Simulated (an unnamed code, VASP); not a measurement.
# ZrO2 (Cubic zirconia): VASP beside the unnamed code

One calculation is typed for both programs; each brings its own data sets. How far apart do they land? The cell is taken from a series of runs on this material, whose earlier steps may have relaxed, scaled, displaced or heated it; both programs get it as it stands.

Main program and level: unnamed code; plane waves, with VASP 6.6.1 beside it; LDA.

## 1. The starting structure

The structure is orthorhombic, space group Immm (No. 71). The conventional cell has a = 3.490 Å, b = 3.661 Å, c = 5.017 Å, α = 90.00°, β = 90.00°, γ = 90.00°. O has 4 Zr at 2.16 to 2.21 Å nearest. Nearest to Zr lie 8 O at 2.16 to 2.21 Å. Farther neighbours and most contacts between anions are not listed.

## 2. VASP: zone-centre phonons, LDA, pair 1

Second derivatives magnify differences that forces hide, and they need a tight electronic threshold.

Lines of VASP's logs that name or quote its potential files are left out.

File INCAR:

```
SYSTEM = ZrO2
PREC = Accurate
ENCUT = 600
EDIFF = 1E-08
NELM = 120
ISMEAR = 0
SIGMA = 0.01
LREAL = .FALSE.
ALGO = Normal
GGA = CA
NBANDS = 18
LASPH = .TRUE.
LORBIT = 11
LWAVE = .FALSE.
LCHARG = .FALSE.
ISIF = 2
IBRION = 8
GGA_COMPAT = .FALSE.
EFERMI = MIDGAP
KPAR = 2
```

File POSCAR:

```
ZrO2
1.0
    0.0604511248      2.5281828527      2.5083315216
    2.5281828527      0.0604511248      2.5083315216
    2.5886339774      2.5886339774     -0.0000000001
O Zr
2 1
Direct
    0.2464171915      0.2464171915      0.2535828085
    0.7535828085      0.7535828085      0.7464171915
    0.0000000000      0.0000000000      0.0000000000
```

File KPOINTS:

```
Automatic mesh
0
Gamma
8 8 8
0 0 0
```

PAW data sets: O and Zr_sv (LDA family, release 64).

Command:

```bash
$ mpirun -np 2 vasp_std
```

Numbers of over 12 decimals in the logs are rounded to 6 here.

The program printed:

```text
[banner, memory and clock lines left out]
running    2 mpi-ranks, on    1 nodes
 distrk:  each k-point on    1 cores,    2 groups
 distr:  one band on    1 cores,    1 groups

 POSCAR found type information on POSCAR O Zr
 POSCAR found :  2 types and       3 ions
 LDA part: xc-table for (Slater(with rela. corr.)+CA(PZ))
 , standard interpolation
 POSCAR, INCAR and KPOINTS ok, starting setup
 FFT: planning ... GRIDC
 FFT: planning ... GRID_SOFT
 FFT: planning ... GRID
 WAVECAR not read
 entering main loop
       N       E                     dE             d eps       ncg     rms          rms(c)
DAV:   1     0.202614253430E+03    0.20261E+03   -0.15695E+04  3420   0.154E+03
DAV:   2    -0.274329389598E+02   -0.23005E+03   -0.22335E+03  4222   0.379E+02
DAV:   3    -0.371287796382E+02   -0.96958E+01   -0.96501E+01  4478   0.764E+01
DAV:   5    -0.374855965785E+02   -0.55961E-02   -0.55956E-02  4336   0.147E+00    0.260E+01
DAV:   6    -0.315188700858E+02    0.59667E+01   -0.24663E+01  3572   0.412E+01    0.955E+00
DAV:   7    -0.314202004087E+02    0.98670E-01   -0.13493E+00  4608   0.853E+00    0.748E+00
DAV:   8    -0.313581378325E+02    0.62063E-01   -0.24303E-01  3490   0.460E+00    0.112E+00
DAV:   9    -0.313536831666E+02    0.44547E-02   -0.30386E-02  4030   0.132E+00    0.486E-01
DAV:  10    -0.313537063399E+02   -0.23173E-04   -0.41912E-03  3616   0.655E-01    0.239E-01
DAV:  11    -0.313536343622E+02    0.71978E-04   -0.92310E-04  3458   0.298E-01    0.833E-02
DAV:  12    -0.313536044886E+02    0.29874E-04   -0.12422E-04  3640   0.980E-02    0.858E-03
DAV:  13    -0.313536043783E+02    0.11025E-06   -0.26475E-06  4176   0.156E-02    0.398E-03
DAV:  14    -0.313536043095E+02    0.68860E-07   -0.31369E-07  4460   0.425E-03    0.426E-03
DAV:  15    -0.313536042886E+02    0.20820E-07   -0.54571E-08  3676   0.237E-03    0.536E-04
DAV:  16    -0.313536042882E+02    0.46202E-09   -0.49916E-09  1750   0.586E-04
   1 F= -.31353604E+02 E0= -.31353604E+02  d E =0.000000E+00
 Linear response reoptimize wavefunctions to high precision
DAV:   1    -0.313536042882E+02   -0.50022E-11   -0.37165E-09  3640   0.403E-04
DAV:   2    -0.313536042882E+02    0.30468E-10   -0.78849E-11  1722   0.544E-05
 Linear response DOF=           4
 Linear response progress:
  Degree of freedom:   1/  4
       N       E                     dE             d eps       ncg     rms          rms(c)
RMM:   1    -0.371638089098E+00   -0.37164E+00    0.16445E-01 21645   0.355E+00
RMM:   2    -0.358059104918E+00    0.13579E-01   -0.11150E-02 17567   0.696E-01    0.212E-01
RMM:   3    -0.359491719044E+00   -0.14326E-02   -0.23613E-03 19292   0.259E-01    0.113E-01
RMM:   4    -0.361322552634E+00   -0.18308E-02   -0.88905E-04 18910   0.177E-01    0.230E-02
RMM:   5    -0.361434104962E+00   -0.11155E-03   -0.33840E-04 22678   0.639E-02    0.657E-03
RMM:   6    -0.361466558916E+00   -0.32454E-04   -0.46621E-05 23604   0.237E-02    0.433E-03
RMM:   7    -0.361449101775E+00    0.17457E-04   -0.88688E-06 23147   0.109E-02    0.123E-03
RMM:   8    -0.361461205457E+00   -0.12104E-04   -0.36181E-06 23935   0.511E-03    0.631E-04
RMM:   9    -0.361466096771E+00   -0.48913E-05   -0.20749E-06 24695   0.257E-03    0.211E-04
RMM:  10    -0.361465510335E+00    0.58644E-06   -0.12456E-06 25060   0.124E-03    0.692E-05
RMM:  11    -0.361464985123E+00    0.52521E-06   -0.73280E-07 25337   0.632E-04    0.475E-05
RMM:  12    -0.361465226013E+00   -0.24089E-06   -0.69776E-07 24960   0.325E-04    0.155E-05
RMM:  13    -0.361465272925E+00   -0.46912E-07   -0.13238E-07 25933   0.174E-04    0.106E-05
RMM:  14    -0.361465279248E+00   -0.63230E-08   -0.18131E-07 25304   0.933E-05    0.813E-06
RMM:  15    -0.361465292476E+00   -0.13228E-07   -0.58714E-08 25201   0.514E-05    0.543E-06
RMM:  16    -0.361465321682E+00   -0.29206E-07   -0.59918E-08 23859   0.309E-05    0.164E-06
RMM:  17    -0.361465319305E+00    0.23773E-08   -0.18546E-08 24472   0.176E-05    0.702E-07
 first order change of Fermi-energy  -0.28179E-06
 force on displaced ion       1 direction 1 : -11.001   0.490  -0.006
 Linear response progress:
  Degree of freedom:   2/  4
       N       E                     dE             d eps       ncg     rms          rms(c)
RMM:   1    -0.371273647590E+00   -0.37127E+00    0.16826E-01  7687   0.354E+00
RMM:   2    -0.358142764291E+00    0.13131E-01   -0.11101E-02  6319   0.689E-01    0.217E-01
RMM:   3    -0.359579449909E+00   -0.14367E-02   -0.22927E-03  6751   0.254E-01    0.116E-01
RMM:   4    -0.361401870094E+00   -0.18224E-02   -0.86352E-04  6677   0.174E-01    0.243E-02
RMM:   5    -0.361508696437E+00   -0.10683E-03   -0.32628E-04  7960   0.622E-02    0.942E-03
RMM:   6    -0.361545713061E+00   -0.37017E-04   -0.43107E-05  8147   0.239E-02    0.432E-03
RMM:   7    -0.361547247990E+00   -0.15349E-05   -0.10757E-05  8282   0.106E-02    0.261E-03
RMM:   8    -0.361544287003E+00    0.29610E-05   -0.36205E-06  8045   0.530E-03    0.686E-04
RMM:   9    -0.361544131504E+00    0.15550E-06   -0.36238E-06  8542   0.255E-03    0.432E-04
RMM:  10    -0.361544898433E+00   -0.76693E-06   -0.16041E-06  8529   0.128E-03    0.781E-05
RMM:  11    -0.361544200837E+00    0.69760E-06   -0.15559E-06  8597   0.664E-04    0.578E-05
RMM:  12    -0.361544435555E+00   -0.23472E-06   -0.78401E-07  8621   0.351E-04    0.258E-05
RMM:  13    -0.361544507085E+00   -0.71530E-07   -0.44377E-07  8794   0.184E-04    0.133E-05
RMM:  14    -0.361544558054E+00   -0.50968E-07   -0.19607E-07  8528   0.967E-05    0.245E-06
RMM:  15    -0.361544566116E+00   -0.80625E-08   -0.13976E-07  8744   0.525E-05    0.105E-06
RMM:  16    -0.361544566333E+00   -0.21674E-09   -0.57345E-08  8278   0.282E-05    0.608E-07
 first order change of Fermi-energy  -0.20483E+00
 force on displaced ion       1 direction 3 :  -0.000  -0.000 -11.605
 Linear response progress:
  Degree of freedom:   3/  4
       N       E                     dE             d eps       ncg     rms          rms(c)
RMM:   1    -0.710068810171E+00   -0.71007E+00    0.18396E+00  6637   0.122E+01
RMM:   2    -0.666120738064E+00    0.43948E-01   -0.10162E-01  8390   0.225E+00    0.204E-01
RMM:   3    -0.667917453107E+00   -0.17967E-02   -0.30170E-02 10114   0.654E-01    0.767E-02
RMM:   4    -0.669555443842E+00   -0.16380E-02   -0.89045E-03 13037   0.277E-01    0.442E-02
RMM:   5    -0.669880615549E+00   -0.32517E-03   -0.66073E-04 13085   0.986E-02    0.145E-02
RMM:   6    -0.669863610029E+00    0.17006E-04   -0.13556E-04 13513   0.438E-02    0.294E-03
RMM:   7    -0.669845226137E+00    0.18384E-04   -0.15340E-05 13768   0.199E-02    0.160E-03
RMM:   8    -0.669844445034E+00    0.78110E-06   -0.67856E-06 13839   0.971E-03    0.144E-03
RMM:   9    -0.669844422706E+00    0.22328E-07   -0.10576E-05 13398   0.548E-03    0.441E-04
RMM:  10    -0.669844897158E+00   -0.47445E-06   -0.71742E-06 13938   0.317E-03    0.147E-04
RMM:  11    -0.669844440255E+00    0.45690E-06   -0.56825E-06 14581   0.192E-03    0.166E-04
RMM:  12    -0.669844933511E+00   -0.49326E-06   -0.37814E-06 14362   0.119E-03    0.149E-04
RMM:  13    -0.669843588456E+00    0.13451E-05   -0.34762E-06 13863   0.837E-04    0.211E-04
RMM:  14    -0.669846044500E+00   -0.24560E-05   -0.23970E-06 12883   0.674E-04    0.593E-05
[...]
RMM:  27    -0.669849447157E+00   -0.99392E-07   -0.19948E-07 12001   0.229E-05    0.288E-06
RMM:  28    -0.669849452465E+00   -0.53074E-08   -0.18584E-07  8781   0.163E-05    0.325E-06
RMM:  29    -0.669849450934E+00    0.15302E-08   -0.13693E-07  7383   0.132E-05    0.368E-06
RMM:  30    -0.669849483545E+00   -0.32611E-07   -0.12881E-07 10152   0.114E-05    0.292E-06
RMM:  31    -0.669849534512E+00   -0.50967E-07   -0.93781E-08 11139   0.103E-05    0.128E-06
RMM:  32    -0.669849558637E+00   -0.24125E-07   -0.88692E-08  8708   0.774E-06    0.716E-07
RMM:  33    -0.669849570894E+00   -0.12257E-07   -0.63993E-08  8097   0.645E-06    0.470E-07
RMM:  34    -0.669849577318E+00   -0.64234E-08   -0.61325E-08  7483   0.537E-06    0.351E-07
 first order change of Fermi-energy   0.88097E-04
 force on displaced ion       3 direction 1 :  -5.791   1.166   0.000
 Linear response progress:
  Degree of freedom:   4/  4
       N       E                     dE             d eps       ncg     rms          rms(c)
RMM:   1    -0.709752528949E+00   -0.70975E+00    0.18430E+00  4290   0.121E+01
RMM:   2    -0.666481157024E+00    0.43271E-01   -0.97621E-02  5284   0.218E+00    0.205E-01
RMM:   3    -0.668332586918E+00   -0.18514E-02   -0.30581E-02  6173   0.644E-01    0.767E-02
RMM:   4    -0.670010270771E+00   -0.16777E-02   -0.91521E-03  7826   0.273E-01    0.448E-02
RMM:   5    -0.670334802090E+00   -0.32453E-03   -0.65347E-04  7818   0.961E-02    0.169E-02
RMM:   6    -0.670315460659E+00    0.19341E-04   -0.12329E-04  7940   0.434E-02    0.308E-03
RMM:   7    -0.670303583710E+00    0.11877E-04   -0.29066E-05  8021   0.201E-02    0.269E-03
RMM:   8    -0.670288145689E+00    0.15438E-04   -0.14000E-05  8039   0.106E-02    0.488E-04
RMM:   9    -0.670289074132E+00   -0.92844E-06   -0.15196E-05  8250   0.556E-03    0.214E-04
RMM:  10    -0.670291150565E+00   -0.20764E-05   -0.92034E-06  8308   0.315E-03    0.177E-04
RMM:  11    -0.670290684081E+00    0.46648E-06   -0.73308E-06  8632   0.195E-03    0.319E-04
RMM:  12    -0.670290628436E+00    0.55645E-07   -0.46415E-06  8274   0.121E-03    0.305E-04
RMM:  13    -0.670291406678E+00   -0.77824E-06   -0.36058E-06  8185   0.849E-04    0.251E-04
RMM:  14    -0.670292307743E+00   -0.90106E-06   -0.23934E-06  8182   0.612E-04    0.173E-04
[...]
RMM:  23    -0.670296136921E+00   -0.51626E-07   -0.11654E-07  7115   0.478E-05    0.876E-06
RMM:  24    -0.670296203200E+00   -0.66279E-07   -0.74986E-08  7374   0.387E-05    0.759E-06
RMM:  25    -0.670296271656E+00   -0.68456E-07   -0.37393E-08  7248   0.313E-05    0.602E-06
RMM:  26    -0.670296337436E+00   -0.65780E-07   -0.39521E-08  7224   0.253E-05    0.421E-06
RMM:  27    -0.670296399439E+00   -0.62003E-07   -0.27900E-08  7080   0.205E-05    0.275E-06
RMM:  28    -0.670296466801E+00   -0.67363E-07   -0.19561E-08  7114   0.171E-05    0.144E-06
RMM:  29    -0.670296512396E+00   -0.45595E-07   -0.14237E-08  6733   0.136E-05    0.158E-06
RMM:  30    -0.670296519861E+00   -0.74647E-08   -0.43876E-09  4761   0.105E-05    0.134E-06
 first order change of Fermi-energy  -0.19897E-04
 force on displaced ion       3 direction 3 :  -0.000  -0.000  -5.999
 Linear response finished
```

From OUTCAR (step 2):

```text
ion  position               nearest neighbor table
   1  0.246  0.246  0.254-   3 2.16   3 2.16   3 2.21   3 2.21
   2  0.754  0.754  0.746-   3 2.16   3 2.16   3 2.21   3 2.21
   3  0.000  0.000  0.000-   2 2.16   2 2.16   1 2.16   1 2.16   2 2.21   1 2.21   2 2.21   1 2.21

  LATTYP: Found a body centered orthorhombic cell.
 ALAT       =     3.4898996779
 B/A-ratio  =     1.0489932711
 C/A-ratio  =     1.4374805886

 Subroutine GETGRP returns: Found  8 space group operations
 (whereof  8 operations were pure point group operations)

The static configuration has the point symmetry D_2h.

 Found     95 irreducible k-points:

   k-points           NKPTS =     95   k-points in BZ     NKDIM =     95   number of bands    NBANDS=     18

   dimension x,y,z NGX =    28 NGY =   28 NGZ =   30
   dimension x,y,z NGXF=    56 NGYF=   56 NGZF=   60

   ENCUT  =  600.0 eV  44.10 Ry    6.64 a.u.   7.11  7.11  7.31*2*pi/ulx,y,z

   NELECT =      24.0000    total number of electrons

 k-points in reciprocal lattice and weights: Automatic mesh
   0.00000000  0.00000000  0.00000000       0.002
   0.12500000  0.00000000  0.00000000       0.008
   0.25000000  0.00000000  0.00000000       0.008
   0.37500000  0.00000000  0.00000000       0.008
   0.50000000  0.00000000  0.00000000       0.004
   0.12500000  0.12500000 -0.00000000       0.004
   0.25000000  0.12500000 -0.00000000       0.008
   0.37500000  0.12500000 -0.00000000       0.008
   0.50000000  0.12500000 -0.00000000       0.008
[...]
0.25000000  0.25000000  0.50000000       0.004
  -0.25000000  0.25000000  0.50000000       0.004

 average (electrostatic) potential at core
       1 -67.3784       2 -67.3784       3 -75.2054

  Total       -0.5817710     -0.5817710      0.1085461     -0.7086424      0.0000000      0.0000000
  in kB      -29.0856722    -29.0856722      5.4267668    -35.4286186      0.0000000      0.0000000
  external PRESSURE =     -17.5815259 kB  Pullay stress =       0.0000000 kB

  energy-cutoff  :      600.00
  volume of cell :       32.05
      direct lattice vectors                 reciprocal lattice vectors
     0.060451125  2.528182853  2.508331522    -0.202615217  0.202615217  0.199335692
     2.528182853  0.060451125  2.508331522     0.202615217 -0.202615217  0.199335692
     2.588633977  2.588633977 -0.000000000     0.193152066  0.193152066 -0.199335692

 POSITION                                       TOTAL-FORCE (eV/Angst)
 -----------------------------------------------------------------------------------
      1.29432      1.29432      1.23619        -0.000000     -0.000000     -0.009345
      3.88295      3.88295      3.78047         0.000000      0.000000      0.009345
      0.00000      0.00000      0.00000         0.000000      0.000000     -0.000000
 -----------------------------------------------------------------------------------
    total drift:                                0.000000      0.000000      0.000000

 Eigenvectors and eigenvalues of the dynamical matrix
 ----------------------------------------------------

   1 f  =   17.569941 THz   110.395198 2PiTHz  586.070162 cm-1    72.663407 meV
             X         Y         Z           dx          dy          dz
      1.294317  1.294317  1.236192     0.000000    0.000000    0.707107
      3.882951  3.882951  3.780471    -0.000000   -0.000000   -0.707107
      0.000000  0.000000  0.000000    -0.000000    0.000000    0.000000

   2 f  =   17.262660 THz   108.464493 2PiTHz  575.820362 cm-1    71.392594 meV
             X         Y         Z           dx          dy          dz
      1.294317  1.294317  1.236192    -0.500000    0.500000    0.000000
      3.882951  3.882951  3.780471     0.500000   -0.500000   -0.000000
      0.000000  0.000000  0.000000     0.000000   -0.000000   -0.000000

   3 f  =   16.900594 THz   106.189563 2PiTHz  563.743128 cm-1    69.895208 meV
             X         Y         Z           dx          dy          dz
      1.294317  1.294317  1.236192     0.500000    0.500000   -0.000000
      3.882951  3.882951  3.780471    -0.500000   -0.500000    0.000000
      0.000000  0.000000  0.000000    -0.000000    0.000000   -0.000000

   4 f  =    8.466884 THz    53.199001 2PiTHz  282.424849 cm-1    35.016203 meV
             X         Y         Z           dx          dy          dz
      1.294317  1.294317  1.236192     0.430112   -0.430112    0.000000
      3.882951  3.882951  3.780471     0.430112   -0.430112    0.000000
      0.000000  0.000000  0.000000    -0.360564    0.360564   -0.000000

   5 f  =    7.868088 THz    49.436655 2PiTHz  262.451166 cm-1    32.539783 meV
             X         Y         Z           dx          dy          dz
      1.294317  1.294317  1.236192     0.000000    0.000000    0.608427
      3.882951  3.882951  3.780471     0.000000    0.000000    0.608427
      0.000000  0.000000  0.000000    -0.000000   -0.000000   -0.509541

   6 f  =    6.917836 THz    43.466046 2PiTHz  230.754175 cm-1    28.609859 meV
             X         Y         Z           dx          dy          dz
      1.294317  1.294317  1.236192    -0.430426   -0.430426    0.000000
      3.882951  3.882951  3.780471    -0.430426   -0.430426    0.000000
      0.000000  0.000000  0.000000     0.359815    0.359815   -0.000000

   7 f/i=    0.000517 THz     0.003250 2PiTHz    0.017256 cm-1     0.002139 meV
             X         Y         Z           dx          dy          dz
      1.294317  1.294317  1.236192    -0.000000    0.000000    0.360300
      3.882951  3.882951  3.780471    -0.000000    0.000000    0.360300
      0.000000  0.000000  0.000000    -0.000000    0.000000    0.860446

   8 f/i=    0.003121 THz     0.019609 2PiTHz    0.104099 cm-1     0.012907 meV
             X         Y         Z           dx          dy          dz
      1.294317  1.294317  1.236192     0.254957   -0.254957    0.000000
      3.882951  3.882951  3.780471     0.254957   -0.254957    0.000000
      0.000000  0.000000  0.000000     0.608271   -0.608271    0.000000

   9 f/i=    0.005961 THz     0.037454 2PiTHz    0.198839 cm-1     0.024653 meV
             X         Y         Z           dx          dy          dz
      1.294317  1.294317  1.236192     0.254428    0.254428   -0.000000
      3.882951  3.882951  3.780471     0.254428    0.254428   -0.000000
      0.000000  0.000000  0.000000     0.608714    0.608714   -0.000000

 ELASTIC MODULI CONTR FROM IONIC RELAXATION (kBar)
 Direction    XX          YY          ZZ          XY          YZ          ZX
 --------------------------------------------------------------------------------
 XX         -16.9741    -16.9741    -11.4009     70.0510      0.0000     -0.0000
 YY         -16.9741    -16.9741    -11.4009     70.0510     -0.0000      0.0000
 ZZ         -11.4009    -11.4009     -7.6575     47.0506      0.0000      0.0000
 XY          70.0510     70.0510     47.0506   -289.0955      0.0000      0.0000
 YZ           0.0000     -0.0000      0.0000      0.0000   -325.8582    137.1551
 ZX          -0.0000      0.0000      0.0000      0.0000    137.1551   -305.5254
 --------------------------------------------------------------------------------
```

[end of part 1 of 2]

[Lines on the potential files, build, host, timing and source positions are cut from VASP's logs without a mark.]

[Logs are printed without paths, hosts, clocks, repeated set-up lines and the standing remarks that a program may print on its own settings, such as how far it seeks lower states.]

[Hosts, paths, dates, database ids (printed as entryN), source tags and the programs' standing remarks are cut or masked in the printed files.]

[VASP runs that did not converge can be left out without a line of their own.]
